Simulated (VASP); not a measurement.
# Gap, carriers and strain in CdCl2

Aim: the gap of CdCl2, the masses at its band edges and their response to strain. The start is a cell from a database of measured crystal structures.

Main program and level: VASP 6.6.1; PBEsol; plane waves and PAW (Cd, Cl), in the first sound run; inputs show where later runs differ.

The database entry behind the starting cell has ideal inner coordinates that were not refined, so it need not match the best structure at ambient conditions.

## (1) Set-up

Symmetry: R-3m, No. 166, trigonal system. Conventional cell: a = 3.850 Å, b = 3.850 Å, c = 17.460 Å, α = 90.00°, β = 90.00°, γ = 120.00°. Cd has 6 Cl at 2.66 Å nearest. Cl has 3 Cd at 2.66 Å nearest. Farther neighbours and most contacts between anions are not listed.

Coordinates:

```xyz
3
Lattice="1.9250 1.1114 5.8200 -1.9250 1.1114 5.8200 0.0000 -2.2228 5.8200" Properties=species:S:1:pos:R:3 pbc="T T T"
Cd    0.0000    0.0000    0.0000
Cl    0.0000    0.0000    4.3650
Cl    0.0000    0.0000   13.0950
```

## (2) Relaxation of the atoms

The cell is kept as given; the atoms are relaxed first, so that no residual force shifts the band edges.

The input, INCAR:

```
SYSTEM = CdCl2
PREC = Accurate
ENCUT = 400
EDIFF = 1E-06
NELM = 100
ISMEAR = 0
SIGMA = 0.02
LREAL = .FALSE.
ALGO = Normal
GGA = PS
NBANDS = 19
LORBIT = 11
LWAVE = .FALSE.
LCHARG = .FALSE.
KPAR = 4
IBRION = 2
NSW = 40
ISIF = 2
EDIFFG = -0.005
```

The input, POSCAR:

```
CdCl2
1.0
    1.9250000420      1.1113992930      5.8200000000
   -1.9250000420      1.1113992930      5.8200000000
    0.0000000000     -2.2227985850      5.8200000000
Cd Cl
1 2
Direct
    0.0000000000      0.0000000000      0.0000000000
    0.2500000000      0.2500000000      0.2500000000
    0.7500000000      0.7500000000      0.7500000000
```

The input, KPOINTS:

```
Automatic mesh
0
Gamma
8 8 8
0 0 0
```

Potentials, in the order of the species: Cd and Cl (PBE family, release 64).

Run with:

```console
mpirun -np 4 vasp_std
```

What it wrote:

```text
[banner, memory and clock lines left out]
running    4 mpi-ranks, on    1 nodes
 distrk:  each k-point on    1 cores,    4 groups
 distr:  one band on    1 cores,    1 groups

 POSCAR found type information on POSCAR CdCl
 POSCAR found :  2 types and       3 ions
|                                                                             |
|               ----> ADVICE to this user running VASP <----                  |
|                                                                             |
|     You enforced a specific xc type in the INCAR file but a different       |
|     [... a line on the potential file left out ...]
|     I HOPE YOU KNOW WHAT YOU ARE DOING!                                     |
|                                                                             |

 LDA part: xc-table for (Slater+PW92), standard interpolation
 POSCAR, INCAR and KPOINTS ok, starting setup
 FFT: planning ... GRIDC
 FFT: planning ... GRID_SOFT
 FFT: planning ... GRID
 WAVECAR not read
 entering main loop
       N       E                     dE             d eps       ncg     rms          rms(c)
DAV:   1     0.157425481059E+03    0.15743E+03   -0.11213E+04  2518   0.100E+03
DAV:   2     0.353420224563E+00   -0.15707E+03   -0.15245E+03  3021   0.266E+02
DAV:   3    -0.888629826578E+01   -0.92397E+01   -0.92110E+01  2906   0.672E+01
DAV:   4    -0.897945048012E+01   -0.93152E-01   -0.93120E-01  3097   0.709E+00
DAV:   5    -0.898077421314E+01   -0.13237E-02   -0.13237E-02  3053   0.807E-01    0.782E+00
DAV:   6    -0.844366760122E+01    0.53711E+00   -0.97553E-01  2690   0.139E+01    0.646E+00
DAV:   7    -0.840762455083E+01    0.36043E-01   -0.30178E-01  2850   0.412E+00    0.320E+00
DAV:   8    -0.840478078372E+01    0.28438E-02   -0.62245E-02  2797   0.294E+00    0.547E-01
DAV:   9    -0.840335930447E+01    0.14215E-02   -0.95154E-03  2785   0.133E+00    0.202E-01
DAV:  10    -0.840341756973E+01   -0.58265E-04   -0.82793E-04  2880   0.228E-01    0.448E-02
DAV:  11    -0.840342158210E+01   -0.40124E-05   -0.76076E-05  2812   0.896E-02    0.208E-02
DAV:  12    -0.840343241651E+01   -0.10834E-04   -0.18411E-05  2615   0.383E-02    0.425E-03
DAV:  13    -0.840343256284E+01   -0.14634E-06   -0.19585E-06  3019   0.168E-02
   1 F= -.84034326E+01 E0= -.84034326E+01  d E =-.840343E+01
 curvature:   0.00 expect dE= 0.000E+00 dE for cont linesearch  0.000E+00
 trial: gam= 0.00000 g(F)=  0.732E-02 g(S)=  0.000E+00 ort = 0.000E+00 (trialstep = 0.100E+01)
 search vector abs. value=  0.732E-02
 bond charge predicted
       N       E                     dE             d eps       ncg     rms          rms(c)
DAV:   1    -0.840760667551E+01   -0.41743E-02   -0.64966E-01  2482   0.376E+00    0.444E-01
DAV:   2    -0.840975577619E+01   -0.21491E-02   -0.23647E-02  2722   0.924E-01    0.149E-01
DAV:   3    -0.840969986489E+01    0.55911E-04   -0.20911E-04  3106   0.105E-01    0.100E-01
DAV:   4    -0.840968003634E+01    0.19829E-04   -0.32229E-04  2615   0.963E-02    0.279E-02
DAV:   5    -0.840967793421E+01    0.21021E-05   -0.49450E-05  2584   0.413E-02    0.126E-02
DAV:   6    -0.840967420197E+01    0.37322E-05   -0.10483E-05  2699   0.179E-02    0.389E-03
DAV:   7    -0.840967407200E+01    0.12997E-06   -0.34117E-06  2512   0.915E-03
   2 F= -.84096741E+01 E0= -.84096741E+01  d E =-.624151E-02
[...]
3 F= -.84156685E+01 E0= -.84156685E+01  d E =-.122359E-01
 curvature:  -1.70 expect dE=-0.778E-05 dE for cont linesearch -0.778E-05
 ZBRENT: interpolating
 opt :   3.3126  next Energy=    -8.415676 (dE=-0.122E-01)
 bond charge predicted
       N       E                     dE             d eps       ncg     rms          rms(c)
DAV:   1    -0.841566106887E+01    0.75593E-05   -0.43484E-03  2482   0.310E-01    0.431E-02
DAV:   2    -0.841567511600E+01   -0.14047E-04   -0.16291E-04  2747   0.763E-02    0.939E-03
DAV:   3    -0.841567469490E+01    0.42110E-06   -0.14859E-06  2723   0.898E-03
   4 F= -.84156747E+01 E0= -.84156747E+01  d E =-.122421E-01
 curvature:  -1.64 expect dE=-0.869E-07 dE for cont linesearch -0.869E-07
 trial: gam=-0.00268 g(F)=  0.530E-07 g(S)=  0.000E+00 ort = 0.197E-04 (trialstep = 0.146E+01)
 search vector abs. value=  0.100E-09
 reached required accuracy - stopping structural energy minimisation
```

The job ended after 47 s (4 MPI ranks of AMD EPYC 9R45, shared host; peak memory 1.1 GiB).

Lines that name or quote the potential files are left out of all logs, and their timing lines are given in words.

From OUTCAR (step 2):

```text
ion  position               nearest neighbor table
   1  0.000  0.000  0.000-   3 2.66   3 2.66   2 2.66   2 2.66   3 2.66   2 2.66
   2  0.250  0.250  0.250-   1 2.66   1 2.66   1 2.66
   3  0.750  0.750  0.750-   1 2.66   1 2.66   1 2.66

  LATTYP: Found a trigonal (rhomboedric) cell.
 ALAT       =     6.2300267696
 COS(alpha) =     0.8090535200

 Subroutine GETGRP returns: Found 12 space group operations
 (whereof 12 operations were pure point group operations)

The static configuration has the point symmetry D_3d.

 Found     65 irreducible k-points:

   k-points           NKPTS =     65   k-points in BZ     NKDIM =     65   number of bands    NBANDS=     19

   dimension x,y,z NGX =    42 NGY =   42 NGZ =   42
   dimension x,y,z NGXF=    84 NGYF=   84 NGZF=   84

   ENCUT  =  400.0 eV  29.40 Ry    5.42 a.u.  10.16 10.16 10.16*2*pi/ulx,y,z

   NELECT =      26.0000    total number of electrons

 k-points in reciprocal lattice and weights: Automatic mesh
   0.00000000  0.00000000  0.00000000       0.002
   0.12500000 -0.00000000  0.00000000       0.012
   0.25000000 -0.00000000  0.00000000       0.012
   0.37500000  0.00000000 -0.00000000       0.012
   0.50000000 -0.00000000  0.00000000       0.006
   0.12500000  0.12500000  0.00000000       0.012
   0.25000000  0.12500000 -0.00000000       0.023
   0.37500000  0.12500000  0.00000000       0.023
   0.50000000  0.12500000 -0.00000000       0.023
[...]
-0.37500000  0.50000000  0.37500000       0.012
   0.50000000  0.50000000  0.50000000       0.002

 average (electrostatic) potential at core
       1 -39.5841       2 -94.1246       3 -94.1246

 E-fermi :  -0.2054

 k-point     1 :       0.0000    0.0000    0.0000
  band No.  band energies     occupation
    ...
      9      -1.0462      2.00000
     10      -1.0462      2.00000
     11      -0.5664      2.00000
     12      -0.5664      2.00000
     13      -0.5596      2.00000
     14       3.0393      0.00000
     15       5.6166      0.00000
     16       8.5528      0.00000
     17       8.5528      0.00000
     18      10.5470      0.00000
    ...

 k-point     2 :       0.1250   -0.0000    0.0000
  band No.  band energies     occupation
    ...
      9      -1.5090      2.00000
     10      -1.1665      2.00000
     11      -0.9504      2.00000
     12      -0.5942      2.00000
     13      -0.5303      2.00000
     14       3.5782      0.00000
     15       6.1328      0.00000
     16       7.8627      0.00000
     17       8.8129      0.00000
     18      10.6736      0.00000
    ...

 k-point     3 :       0.2500   -0.0000    0.0000
  band No.  band energies     occupation
    ...
      9      -2.2385      2.00000
     10      -1.6425      2.00000
     11      -1.4711      2.00000
     12      -0.6376      2.00000
     13      -0.6327      2.00000
     14       4.4229      0.00000
     15       6.7634      0.00000
     16       7.8147      0.00000
     17       9.3408      0.00000
     18       9.9065      0.00000
    ...

  Total       -0.1799103     -0.1799103      0.1115091      0.0000000      0.0000000      0.0000000
  in kB       -3.8582605     -3.8582605      2.3913654      0.0000000      0.0000000      0.0000000
  external PRESSURE =      -1.7750519 kB  Pullay stress =       0.0000000 kB

  energy-cutoff  :      400.00
  volume of cell :       74.71
      direct lattice vectors                 reciprocal lattice vectors
     1.925000042  1.111399293  5.820000000     0.259740254  0.149961106  0.057273769
    -1.925000042  1.111399293  5.820000000    -0.259740254  0.149961106  0.057273769
     0.000000000 -2.222798585  5.820000000     0.000000000 -0.299922211  0.057273769

 POSITION                                       TOTAL-FORCE (eV/Angst)
 -----------------------------------------------------------------------------------
      0.00000      0.00000      0.00000         0.000000      0.000000      0.000000
      0.00000      0.00000      4.40903        -0.000000      0.000000      0.000741
      0.00000      0.00000     13.05097        -0.000000     -0.000000     -0.000741
 -----------------------------------------------------------------------------------
    total drift:                                0.000000      0.000000      0.000000

  FREE ENERGIE OF THE ION-ELECTRON SYSTEM (eV)
  ---------------------------------------------------
  free  energy   TOTEN  =        -8.4156746949 eV

  energy  without entropy=       -8.4156746949  energy(sigma->0) =       -8.41567469

 reached required accuracy - stopping structural energy minimisation

 total charge
# of ion       s       p       d       tot
------------------------------------------
    1        0.337   0.250   9.613  10.200
    2        1.594   3.478   0.000   5.072
    3        1.594   3.478   0.000   5.072
--------------------------------------------------
tot          3.525   7.206   9.613  20.344

[... 3 further parts left out ...]
```

The gap is read on the k-mesh alone, so it is an upper bound where the band edges lie off the mesh. The PAW data sets were made with PBE, which is usual practice but a small mismatch for other functionals. The run keeps the 12 symmetry operations of its start, so it cannot find a distortion of lower symmetry.

Relaxation path:

```
step  energy less that of the first step (eV)  largest force (eV/Å)
   1                                   0.0000                0.2755
   2                                  -0.0062                0.1943
   3                                  -0.0122                0.0069
   4                                  -0.0122                0.0007
```

The atoms that moved most (Å):

```
atom     dx     dy      dz  length
 Cl2  0.000  0.000   0.044   0.044
 Cl3  0.000  0.000  -0.044   0.044
```

The relaxed structure:

```
Cd Cl
1.0
     1.92500    1.11140    5.82000
    -1.92500    1.11140    5.82000
     0.00000   -2.22280    5.82000
Cd Cl
1 2
Direct
  0.00000 0.00000 0.00000
  0.25252 0.25252 0.25252
  0.74748 0.74748 0.74748
```

Numbers from this step:

| Quantity | Value |
| --- | --- |
| SCF cycles | 31 |
| electrons | 26 |
| bands | 19 |
| irreducible k-points | 65 |
| symmetry operations | 12 |
| free energy (TOTEN) | -8.416 eV |
| Fermi energy | -0.2054 eV |
| pressure | -0.1775 GPa |
| metallic | no |
| valence top at k | 0.5, 0.5, 0 |
| conduction bottom at k | 0, 0, 0 |
| least direct gap at k | 0, 0, 0 |
| gap on the k-mesh | 3.389 eV |
| least direct gap on the k-mesh | 3.599 eV |

The relaxation ends 4.1 meV an atom lower, with a largest force of 7.4e-4 eV/Å.

(Continued in part 2 of 11.)

[Lines on the potential files, build, host, timing and source positions are cut from VASP's logs without a mark.]

[Logs are printed without paths, hosts, clocks, repeated set-up lines and the standing remarks that a program may print on its own settings, such as how far it seeks lower states.]

[Hosts, paths, dates, database ids (printed as entryN), source tags and the programs' standing remarks are cut or masked in the printed files.]

[In band tables of VASP the shares of atoms and orbitals are scaled to a sum of 1 inside the atoms' spheres.]
